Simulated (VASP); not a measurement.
# CaPb (P4/mmm) in VASP: notebook

CaPb is run at these levels: PBEsol; tasks: single point, relaxation of cell and atoms.

Everything below comes from runs of VASP 6.6.1. Logs are shortened: lines on timing, memory, paths and dates and some standing lists are left out, and cuts for length are marked.

## 1. The cell of the first run

The structure is tetragonal, space group P4/mmm (No. 123). Conventional cell: a = 3.527 Å, b = 3.527 Å, c = 4.590 Å, α = 90.00°, β = 90.00°, γ = 90.00°. Ca (site symmetry 4/mmm) has 8 Pb at 3.39 Å and 6 Ca at 3.53 to 4.59 Å within 4.6 Å. Within 4.6 Å of Pb (site symmetry 4/mmm) lie 8 Ca at 3.39 Å and 6 Pb at 3.53 to 4.59 Å.

## 2. Single point, PBEsol

INCAR

```
ALGO = Fast
EDIFF = 1E-7
ENCUT = 520
GGA = PS
ISIF = 2
ISMEAR = 0
LASPH = True
LCHARG = False
LREAL = False
LWAVE = False
NBANDS = 19
NELM = 60
PREC = Accurate
SIGMA = 0.1
```

KPOINTS

```
k-points
0
Gamma
  12 12 10
```

POSCAR

```
CaPb
1.0
    3.5274686497      0.0000000000      0.0000000000
    0.0000000000      3.5274686497      0.0000000000
    0.0000000000      0.0000000000      4.5896585650
Ca Pb
1 1
Direct
    0.0000000000      0.0000000000      0.0000000000
    0.5000000000      0.5000000000      0.5000000000
```

Potentials or basis: VASP PAW PBE potentials, release 64 (Ca_sv, Pb_d).

Launch:

```
$ cat potpaw_PBE.64/Ca_sv/POTCAR potpaw_PBE.64/Pb_d/POTCAR > POTCAR
$ mpirun -np 1 vasp_std > vasp.out
```

OUTCAR:

```text
EDIFF = 1E-7
   ENCUT = 520
   GGA = PS
   ISIF = 2
   ISMEAR = 0
   LASPH = True
   LREAL = False
   NELM = 60
   PREC = Accurate

 ion  position               nearest neighbor table
   1  0.000  0.000  0.000-   2 3.39   2 3.39   2 3.39   2 3.39   2 3.39   2 3.39   2 3.39   2 3.39

   2  0.500  0.500  0.500-   1 3.39   1 3.39   1 3.39   1 3.39   1 3.39   1 3.39   1 3.39   1 3.39

  LATTYP: Found a simple tetragonal cell.
 ALAT       =     3.5274686497
 C/A-ratio  =     1.3011195905

  Lattice vectors:

 A1 = (   3.5274686497,   0.0000000000,   0.0000000000)
 A2 = (   0.0000000000,   3.5274686497,   0.0000000000)
 A3 = (   0.0000000000,   0.0000000000,   4.5896585650)

Analysis of symmetry for initial positions (statically):
=====================================================================
 Subroutine PRICEL returns:
 Original cell was already a primitive cell.

 Routine SETGRP: Setting up the symmetry group for a
 simple tetragonal supercell.

 Subroutine GETGRP returns: Found 16 space group operations
 (whereof 16 operations were pure point group operations)
 out of a pool of 16 trial point group operations.

The static configuration has the point symmetry D_4h.

Analysis of symmetry for dynamics (positions and initial velocities):
=====================================================================
 Subroutine PRICEL returns:
 Original cell was already a primitive cell.

 Routine SETGRP: Setting up the symmetry group for a
 simple tetragonal supercell.

 Subroutine GETGRP returns: Found 16 space group operations
 (whereof 16 operations were pure point group operations)
 out of a pool of 16 trial point group operations.

The dynamic configuration has the point symmetry D_4h.

 Subroutine INISYM returns: Found 16 space group operations
 (whereof 16 operations are pure point group operations),
 and found     1 'primitive' translations

----------------------------------------------------------------------------------------

                                     Primitive cell

  volume of cell :      57.1093

  direct lattice vectors                    reciprocal lattice vectors
     3.527468650  0.000000000  0.000000000     0.283489408  0.000000000  0.000000000
     0.000000000  3.527468650  0.000000000     0.000000000  0.283489408  0.000000000
     0.000000000  0.000000000  4.589658565     0.000000000  0.000000000  0.217881131

  length of vectors
     3.527468650  3.527468650  4.589658565     0.283489408  0.283489408  0.217881131

  position of ions in fractional coordinates (direct lattice)
     0.000000000  0.000000000  0.000000000
     0.500000000  0.500000000  0.500000000

  ion indices of the primitive-cell ions
   primitive index   ion index
                 1           1
                 2           2

----------------------------------------------------------------------------------------

 KPOINTS: k-points

Automatic generation of k-mesh.
 Grid dimensions read from file:
 generate k-points for:   12   12   10

 Generating k-lattice:

  Cartesian coordinates                     Fractional coordinates (reciprocal lattice)
     0.023624117  0.000000000  0.000000000     0.083333333  0.000000000  0.000000000
     0.000000000  0.023624117  0.000000000     0.000000000  0.083333333  0.000000000
     0.000000000  0.000000000  0.021788113     0.000000000  0.000000000  0.100000000

  Length of vectors
     0.023624117  0.023624117  0.021788113

  Shift w.r.t. Gamma in fractional coordinates (k-lattice)
     0.000000000  0.000000000  0.000000000

 Subroutine IBZKPT returns following result:
 ===========================================

 Found    168 irreducible k-points:

 Following reciprocal coordinates:
            Coordinates               Weight
  0.000000  0.000000  0.000000      1.000000
  0.083333  0.000000  0.000000      4.000000
  0.166667  0.000000  0.000000      4.000000
  0.250000  0.000000  0.000000      4.000000
  0.333333  0.000000  0.000000      4.000000
  0.416667  0.000000  0.000000      4.000000
[... 16 lines left out ...]
  0.333333  0.333333  0.000000      4.000000
  0.416667  0.333333  0.000000      8.000000
 [... further k-points ...]
   k-points           NKPTS =    168   k-points in BZ     NKDIM =    168   number of bands    NBANDS=     19
   number of dos      NEDOS =    301   number of ions     NIONS =      2
   total plane-waves  NPLWV =  28224
   dimension x,y,z NGX =    28 NGY =   28 NGZ =   36
   dimension x,y,z NGXF=    56 NGYF=   56 NGZF=   72
   ions per type =               1   1
   NGX,Y,Z   is equivalent  to a cutoff of  13.20, 13.20, 13.04 a.u.
   NGXF,Y,Z  is equivalent  to a cutoff of  26.39, 26.39, 26.08 a.u.
 SYSTEM =  unknown system
   PREC   = accura    normal or accurate (medium, high low for compatibility)
   ISTART =      0    job   : 0-new  1-cont  2-samecut
   ICHARG =      2    charge: 1-file 2-atom 10-const
   ISPIN  =      1    spin polarized calculation?
   LNONCOLLINEAR =      F non collinear calculations
   LSORBIT =      F    spin-orbit coupling
   LASPH  =      T    aspherical Exc in radial PAW
   ENCUT  =  520.0 eV  38.22 Ry    6.18 a.u.   6.56  6.56  8.53*2*pi/ulx,y,z
   NELM   =     60;   NELMIN=  2; NELMDL= -5     # of ELM steps
   EDIFF  = 0.1E-06   stopping-criterion for ELM
   LREAL  =      F    real-space projection
   EDIFFG = 0.1E-05   stopping-criterion for IOM
   NSW    =      0    number of steps for IOM
   IBRION =     -1    ionic relax: 0-MD 1-quasi-New 2-CG
   NFREE  =      0    steps in history (QN), initial steepest desc. (CG)
   ISIF   =      2    stress and relaxation
   ISYM   =      2    0-nonsym 1-usesym 2-fastsym
   POTIM  = 0.5000    time-step for ionic-motion
   TEBEG  =    0.0;   TEEND  =   0.0 temperature during run
   PSTRESS=    0.0 pullay stress
   NELECT =      24.0000    total number of electrons
   NUPDOWN=      -1.0000    fix difference up-down
   EMIN   =  10.00;   EMAX   =-10.00  energy-range for DOS
   EFERMI =   0.00;   METHOD = LEGACY
   ISMEAR =     0;   SIGMA  =   0.10  broadening in eV -4-tet -1-fermi 0-gaus
   EFERMI_NEDOS =   21; number of points for ismear=-14 and -15
   IALGO  =     68    algorithm
   IMIX   =      4    mixing-type and parameters
     AMIX     =   0.40;   BMIX     =  1.00
     AMIX_MAG =   1.60;   BMIX_MAG =  1.00
  volume/ion in A,a.u.               =      28.55       192.70
  Fermi-wavevector in a.u.,A,eV,Ry     =   1.226242  2.317262 20.458680  1.503671
  Thomas-Fermi vector in A             =   2.361251
   LORBIT       =      0    0 simple, 1 ext, 2 COOP (PROOUT), +10 PAW based schemes
   GGA     = PS    functional components
   LHFCALC =     F    Hartree Fock is set to
   AEXX    =    0.0000 exact exchange contribution
   IVDW    =     0    specifies the selected vdW correction
   LEPSILON=     F    determine dielectric tensor
   LRPA    =     F    only Hartree local field effects (RPA)
 non-spin polarized calculation
 RMM-DIIS sequential band-by-band and
 Gauss-broadening in eV      SIGMA  =   0.10
  energy-cutoff  :      520.00
  volume of cell :       57.11
 maximum number of plane-waves:      1569
 NGX is ok and might be reduce to    28
   NGX = 13   NGY = 13   NGZ = 17

 number of electron      24.0000000 magnetization

 Free energy of the ion-electron system (eV)
  ---------------------------------------------------
  ext. energy  EPLUGINS =         0.00000000
  ---------------------------------------------------
  free energy    TOTEN  =        -7.27924449 eV

  energy without entropy =       -7.27616278  energy(sigma->0) =       -7.27770363

 E-fermi :   5.6374     XC(G=0):  -9.8621

 val. band max:        5.6289604117   @ k =   0.3333   0.2500   0.3000
 cond. band min:       5.6380014042   @ k =   0.0833   0.0000   0.0000
 fundamental gap:      0.0090409925
 Fermi energy:         5.6374012985

 k-point     1 :       0.0000    0.0000    0.0000
  band No.  band energies     occupation
      1     -35.6668      2.00000
      2     -16.7507      2.00000
      3     -16.6899      2.00000
      4     -16.6899      2.00000
      5     -11.1063      2.00000
      6     -10.9238      2.00000
[... 11 lines left out ...]
     18       9.5783      0.00000
     19      10.1760      0.00000

 k-point     2 :       0.0833    0.0000    0.0000
  band No.  band energies     occupation
      1     -35.6655      2.00000
      2     -16.7493      2.00000
      3     -16.7056      2.00000
      4     -16.6886      2.00000
      5     -11.0947      2.00000
      6     -10.9178      2.00000
[... 11 lines left out ...]
     18      10.3020      0.00000
     19      10.3947      0.00000

 k-point     3 :       0.1667    0.0000    0.0000
  band No.  band energies     occupation
      1     -35.6621      2.00000
      2     -16.7483      2.00000
      3     -16.7453      2.00000
      4     -16.6852      2.00000
      5     -11.0662      2.00000
      6     -10.8983      2.00000
[... 11 lines left out ...]
     18      10.6424      0.00000
     19      10.9747      0.00000

 k-point     4 :       0.2500    0.0000    0.0000
  band No.  band energies     occupation
      1     -35.6574      2.00000
      2     -16.8060      2.00000
      3     -16.7400      2.00000
      4     -16.6805      2.00000
      5     -11.0356      2.00000
      6     -10.8891      2.00000
[... 11 lines left out ...]
     18      11.1474      0.00000
     19      11.2154      0.00000

 k-point     5 :       0.3333    0.0000    0.0000
  band No.  band energies     occupation
      1     -35.6526      2.00000
      2     -16.8630      2.00000
      3     -16.7346      2.00000
      4     -16.6759      2.00000
      5     -11.0138      2.00000
      6     -10.9075      2.00000
[... 11 lines left out ...]
     18      11.2257      0.00000
     19      11.7649      0.00000
[... 334 lines left out ...]
      2     -16.8862      2.00000
      3     -16.7794      2.00000
      4     -16.7154      2.00000
      5     -10.9762      2.00000
      6     -10.9204      2.00000
[... 11 lines left out ...]
     18      10.8450      0.00000
     19      11.4754      0.00000

 k-point    22 :       0.5000    0.2500    0.0000
  band No.  band energies     occupation
      1     -35.6389      2.00000
      2     -16.9005      2.00000
      3     -16.7775      2.00000
      4     -16.7137      2.00000
      5     -10.9823      2.00000
      6     -10.9260      2.00000
[... 11 lines left out ...]
     18      10.7761      0.00000
     19      11.7692      0.00000

 k-point    23 :       0.3333    0.3333    0.0000
  band No.  band energies     occupation
      1     -35.6389      2.00000
      2     -16.8420      2.00000
      3     -16.8344      2.00000
      4     -16.7131      2.00000
      5     -10.9849      2.00000
      6     -10.9094      2.00000
[... 11 lines left out ...]
     18      10.5889      0.00000
     19      11.3211      0.00000

 k-point    24 :       0.4167    0.3333    0.0000
  band No.  band energies     occupation
      1     -35.6356      2.00000
      2     -16.8771      2.00000
      3     -16.8320      2.00000
      4     -16.7078      2.00000
      5     -11.0033      2.00000
      6     -10.9228      2.00000
[... 11 lines left out ...]
     18      10.1179      0.00000
     19      11.2337      0.00000

 [... further k-points ...]

------------------------ aborting loop because EDIFF is reached ----------------------------------------

  FORCE on cell =-STRESS in cart. coord.  units (eV):
  Direction    XX          YY          ZZ          XY          YZ          ZX
  --------------------------------------------------------------------------------------
  -------------------------------------------------------------------------------------
  Total       -0.0014083     -0.0014083      0.0203616      0.0000000      0.0000000     -0.0000000
  in kB       -0.0395089     -0.0395089      0.5712376      0.0000000      0.0000000     -0.0000000
  external PRESSURE =       0.1640733 kB  Pullay stress =       0.0000000 kB

 VOLUME and BASIS-vectors are now :
 -----------------------------------------------------------------------------
  energy-cutoff  :      520.00
  volume of cell :       57.11
      direct lattice vectors                 reciprocal lattice vectors
     3.527468650  0.000000000  0.000000000     0.283489408  0.000000000  0.000000000
     0.000000000  3.527468650  0.000000000     0.000000000  0.283489408  0.000000000
     0.000000000  0.000000000  4.589658565     0.000000000  0.000000000  0.217881131

 POSITION                                       TOTAL-FORCE (eV/Angst)
 -----------------------------------------------------------------------------------
      0.00000      0.00000      0.00000         0.000000      0.000000      0.000000
      1.76373      1.76373      2.29483         0.000000      0.000000      0.000000
 -----------------------------------------------------------------------------------
    total drift:                                0.000000      0.000000      0.000000

  FREE ENERGIE OF THE ION-ELECTRON SYSTEM (eV)
  ---------------------------------------------------
  free  energy   TOTEN  =        -7.2792444861 eV

  energy  without entropy=       -7.2761627793  energy(sigma->0) =       -7.27770363
```

Wall time 4.1 min (1 thread of Intel Xeon Platinum 8259CL at 2.50GHz (Skylake/Cascade Lake), shared host); peak memory 0.31 GiB.

Results:

- Free energy: -7.2792 eV
- Pressure: 0.0 GPa
- Band gap on the k mesh: zero (bands 12 and 13 overlap by 3.05 eV)

Caveat: the PAW data sets were made with another functional, which shifts forces and pressure a little; spin-orbit coupling is left out, which moves the levels of the heavy elements.

## 3. Single point, PBEsol

INCAR

```
SYSTEM = CaPb
ALGO = Fast
EDIFF = 1E-6
ENCUT = 520
GGA = PS
ISIF = 2
ISMEAR = 0
LASPH = .TRUE.
LCHARG = .FALSE.
LREAL = .FALSE.
LWAVE = .FALSE.
NBANDS = 19
NELM = 100
PREC = Accurate
SIGMA = 0.15
```

KPOINTS

```
k-points
0
G
  12 12 10
  0 0 0
```

POSCAR is that of step 2.

Potentials or basis: VASP PAW PBE potentials, release 64 (Ca_sv, Pb_d).

Launch:

```
$ cat potpaw_PBE.64/Ca_sv/POTCAR potpaw_PBE.64/Pb_d/POTCAR > POTCAR
$ mpirun -np 1 vasp_std > vasp.out
```

It took 2.9 min on 1 thread of Intel Xeon Platinum 8259CL at 2.50GHz (Skylake/Cascade Lake), shared host; peak memory 0.31 GiB.

It converged, with:

| Quantity | Value |
| --- | --- |
| Free energy | -7.2812 eV |
| Pressure | 0.0 GPa |
| Band gap on the k mesh | zero (bands 12 and 13 overlap by 3.05 eV) |

Levels at points of the mesh, in eV from the Fermi level:
```
           k point  band 8  band 9  band 10  band 11  band 12  band 13  band 14  band 15  band 16  band 17
(0.00, 0.00, 0.00)  -16.48  -16.48   -10.16    -0.71    -0.09     1.13     3.43     3.43     3.85     3.85
(0.50, 0.00, 0.00)  -16.47  -16.41    -8.31    -4.03    -0.74     1.35     2.41     3.64     3.97     5.28
(0.50, 0.50, 0.00)  -16.42  -16.36    -6.96    -1.85    -1.85     1.14     2.00     2.11     2.11     2.57
(0.00, 0.00, 0.50)  -16.48  -16.48    -9.54    -4.31     1.20     2.02     2.02     2.77     4.52     6.81
(0.50, 0.00, 0.50)  -16.48  -16.39    -8.21    -2.98    -1.87     0.18     3.23     3.53     3.66     3.78
(0.50, 0.50, 0.50)  -16.39  -16.36    -6.46    -2.25    -2.25    -1.76     3.31     3.46     3.46     3.72
```

Caveat: the PAW data sets were made with another functional, which shifts forces and pressure a little; spin-orbit coupling is left out, which moves the levels of the heavy elements.

## 4. Single point, PBEsol

INCAR

```
PREC = Accurate
ENCUT = 520
EDIFF = 1E-6
ISMEAR = 0
SIGMA = 0.15
LREAL = False
LASPH = True
NELM = 80
ALGO = Fast
ISIF = 2
LWAVE = False
LCHARG = False
GGA = PS
NBANDS = 19
```

KPOINTS

```
regular mesh
0
Gamma
  14 14 12
```

POSCAR is that of step 3.

Launch:

```
$ cat potpaw_PBE.64/Ca_sv/POTCAR potpaw_PBE.64/Pb_d/POTCAR > POTCAR
$ mpirun -np 1 vasp_std > vasp.out
```

Wall time 4.7 min (1 thread of Intel Xeon Platinum 8259CL at 2.50GHz (Skylake/Cascade Lake), shared host); peak memory 0.39 GiB.

The run converged. Its results:

* Free energy: -7.2727 eV
* Pressure: 0.0 GPa
* Band gap on the k mesh: zero (bands 12 and 13 overlap by 3.04 eV)

Stress tensor (GPa, compression positive):
```
 0.34  0.00  0.00
 0.00  0.34  0.00
 0.00  0.00 -0.54
```

Levels at points of the mesh, in eV from the Fermi level:
```
           k point  band 10  band 11  band 12  band 13  band 14  band 15
(0.00, 0.00, 0.00)   -10.06    -0.62    -0.01     1.22     3.53     3.53
(0.50, 0.00, 0.00)    -8.21    -3.92    -0.65     1.44     2.50     3.72
(0.50, 0.50, 0.00)    -6.86    -1.75    -1.75     1.25     2.08     2.20
(0.00, 0.00, 0.50)    -9.44    -4.23     1.28     2.12     2.12     2.86
(0.50, 0.00, 0.50)    -8.11    -2.87    -1.79     0.26     3.32     3.62
(0.50, 0.50, 0.50)    -6.36    -2.14    -2.14    -1.68     3.42     3.55
```

Caveat: the PAW data sets were made with another functional, which shifts forces and pressure a little; spin-orbit coupling is left out, which moves the levels of the heavy elements.

## 5. Relaxation of cell and atoms, PBEsol

This run uses another cell than the first one, of 29.43 Å³/atom.

INCAR

```
PREC = Accurate ; ENCUT = 600
EDIFF = 1E-7 ; ISMEAR = 0
SIGMA = 0.1 ; LREAL = False
LASPH = True ; NELM = 100
ALGO = Fast ; ISIF = 3
LWAVE = False ; LCHARG = False
GGA = PS ; IBRION = 2
NSW = 100 ; EDIFFG = -0.005
```

KPOINTS

```
regular mesh
0
Gamma
  12 12 10
```

POSCAR

```
CaPb
1.0
    3.5666355947      0.0000000000      0.0000000000
    0.0000000000      3.5666355947      0.0000000000
    0.0000000000      0.0000000000      4.6275118900
Ca Pb
1 1
Direct
    0.0000000000      0.0000000000      0.0000000000
    0.5000000000      0.5000000000      0.5000000000
```

Launch:

```
$ cat potpaw_PBE.64/Ca_sv/POTCAR potpaw_PBE.64/Pb_d/POTCAR > POTCAR
$ mpirun -np 1 vasp_std > vasp.out
```

It took 11 min on 1 thread of Intel Xeon Platinum 8259CL at 2.50GHz (Skylake/Cascade Lake), shared host; peak memory 0.36 GiB.

It converged, with:

```
Free energy                           : -7.2798 eV
Relaxed volume                        : 28.61 Å³/atom
Relaxed cell                          : a = 3.529 Å, b = 3.529 Å, c = 4.596 Å, α = 90.00°, β = 90.00°, γ = 90.00°
Space group after relaxing (to 0.1 Å) : P4/mmm (No. 123)
Energy gained by relaxing             : 2.8 meV/atom
Ionic steps                           : 5
Pressure after relaxing               : 0.0 GPa
Band gap on the k mesh                : zero (bands 12 and 13 overlap by 3.05 eV)
```

The path:
```csv
step,energy change (eV),largest force (eV/Å),pressure (GPa),volume (Å³)
1,0.0000,0.0000,-1.04,58.87
2,-0.0054,0.0000,0.00,57.25
3,-0.0054,0.0000,0.00,57.24
4,-0.0055,0.0000,0.00,57.23
5,-0.0055,0.0000,-0.01,57.22
```

Final structure:
```
CELL_PARAMETERS angstrom
3.52866 0.00000 0.00000
0.00000 3.52866 0.00000
0.00000 0.00000 4.59553
ATOMIC_POSITIONS crystal
Ca 0.00000 0.00000 0.00000
Pb 0.50000 0.50000 0.50000
```

Levels at points of the mesh, in eV from the Fermi level:
```csv
k point,band 9,band 10,band 11,band 12,band 13,band 14,band 15,band 16
"(0.00, 0.00, 0.00)",-16.48,-10.15,-0.72,-0.10,1.13,3.43,3.43,3.85
"(0.50, 0.00, 0.00)",-16.41,-8.30,-4.02,-0.74,1.35,2.41,3.62,3.97
"(0.50, 0.50, 0.00)",-16.36,-6.96,-1.85,-1.85,1.14,1.99,2.10,2.10
"(0.00, 0.00, 0.50)",-16.48,-9.54,-4.31,1.20,2.02,2.02,2.76,4.51
"(0.50, 0.00, 0.50)",-16.39,-8.21,-2.98,-1.87,0.18,3.23,3.51,3.65
"(0.50, 0.50, 0.50)",-16.36,-6.46,-2.24,-2.24,-1.76,3.30,3.46,3.46
```

Caveat: the PAW data sets were made with another functional, which shifts forces and pressure a little; spin-orbit coupling is left out, which moves the levels of the heavy elements.

## 6. Summary

| task | cell | k mesh | cutoff (eV) | smearing | gap on the mesh (eV) | pressure (GPa) |
| --- | --- | --- | --- | --- | --- | --- |
| single point | a = 3.527, b = 3.527, c = 4.590 Å, 2 atoms | 12 × 12 × 10 | 520 | gaussian 0.1 eV | none | 0.0 |
| single point | a = 3.527, b = 3.527, c = 4.590 Å, 2 atoms | 12 × 12 × 10 | 520 | gaussian 0.15 eV | none | 0.0 |
| single point | a = 3.527, b = 3.527, c = 4.590 Å, 2 atoms | 14 × 14 × 12 | 520 | gaussian 0.15 eV | none | 0.0 |
| relaxation of cell and atoms | relaxed from a = 3.567, b = 3.567, c = 4.628 Å, 2 atoms | 12 × 12 × 10 | 600 | gaussian 0.1 eV | none | 0.0 |

Alike in all rows: level PBEsol; potentials or basis VASP PAW PBE potentials, release 64 (Ca_sv, Pb_d); no spin polarisation.

Caveats: the PAW data sets were made with another functional, which shifts forces and pressure a little; spin-orbit coupling is left out, which moves the levels of the heavy elements.

Absolute energies hang on the potentials; compare differences alone.

The gap in the log of VASP goes by the Fermi energy; the results here count the filled bands.